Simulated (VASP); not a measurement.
GeO2 (rutile): the lattice constant a from VASP (plane waves, PAW) at several levels of theory. Static lattice.  The measured value holds thermal and zero-point effects that the static calculation lacks.

```json
[
 {"level": "LDA", "lattice constant a (Å)": "4.388", "error against measurement": "-0.2 %"},
 {"level": "PBE", "lattice constant a (Å)": "4.488", "error against measurement": "+2.1 %"},
 {"level": "PBEsol", "lattice constant a (Å)": "4.427", "error against measurement": "+0.7 %"},
 {"level": "r2SCAN", "lattice constant a (Å)": "4.417", "error against measurement": "+0.5 %"}
]
```

Measured: 4.397 Å (as given by Shoichiro Saito et al., Japanese Journal of Applied Physics (2011), arXiv:1008.4998).

The cell of the LDA run:

```
GeO2
1.0
    4.38758     0.00000     0.00000
    0.00000     4.38758     0.00000
    0.00000     0.00000     2.87449
Ge O
2 4
Cartesian
  0.00000   0.00000   2.87449
  2.19379   2.19379   1.43725
  1.34129   1.34129   0.00000
  3.53508   0.85250   1.43725
  0.85250   3.53508   1.43725
  3.04629   3.04629   2.87449
```

Only levels that ran to the end are used. Left out are those held back, those with too coarse a band path, GW runs whose mesh misses a band edge, hybrids' fits of cells that aren't cubic and levels without matching references; a question may draw on a part of the rest.

The compound is GeO2 in the rutile structure.
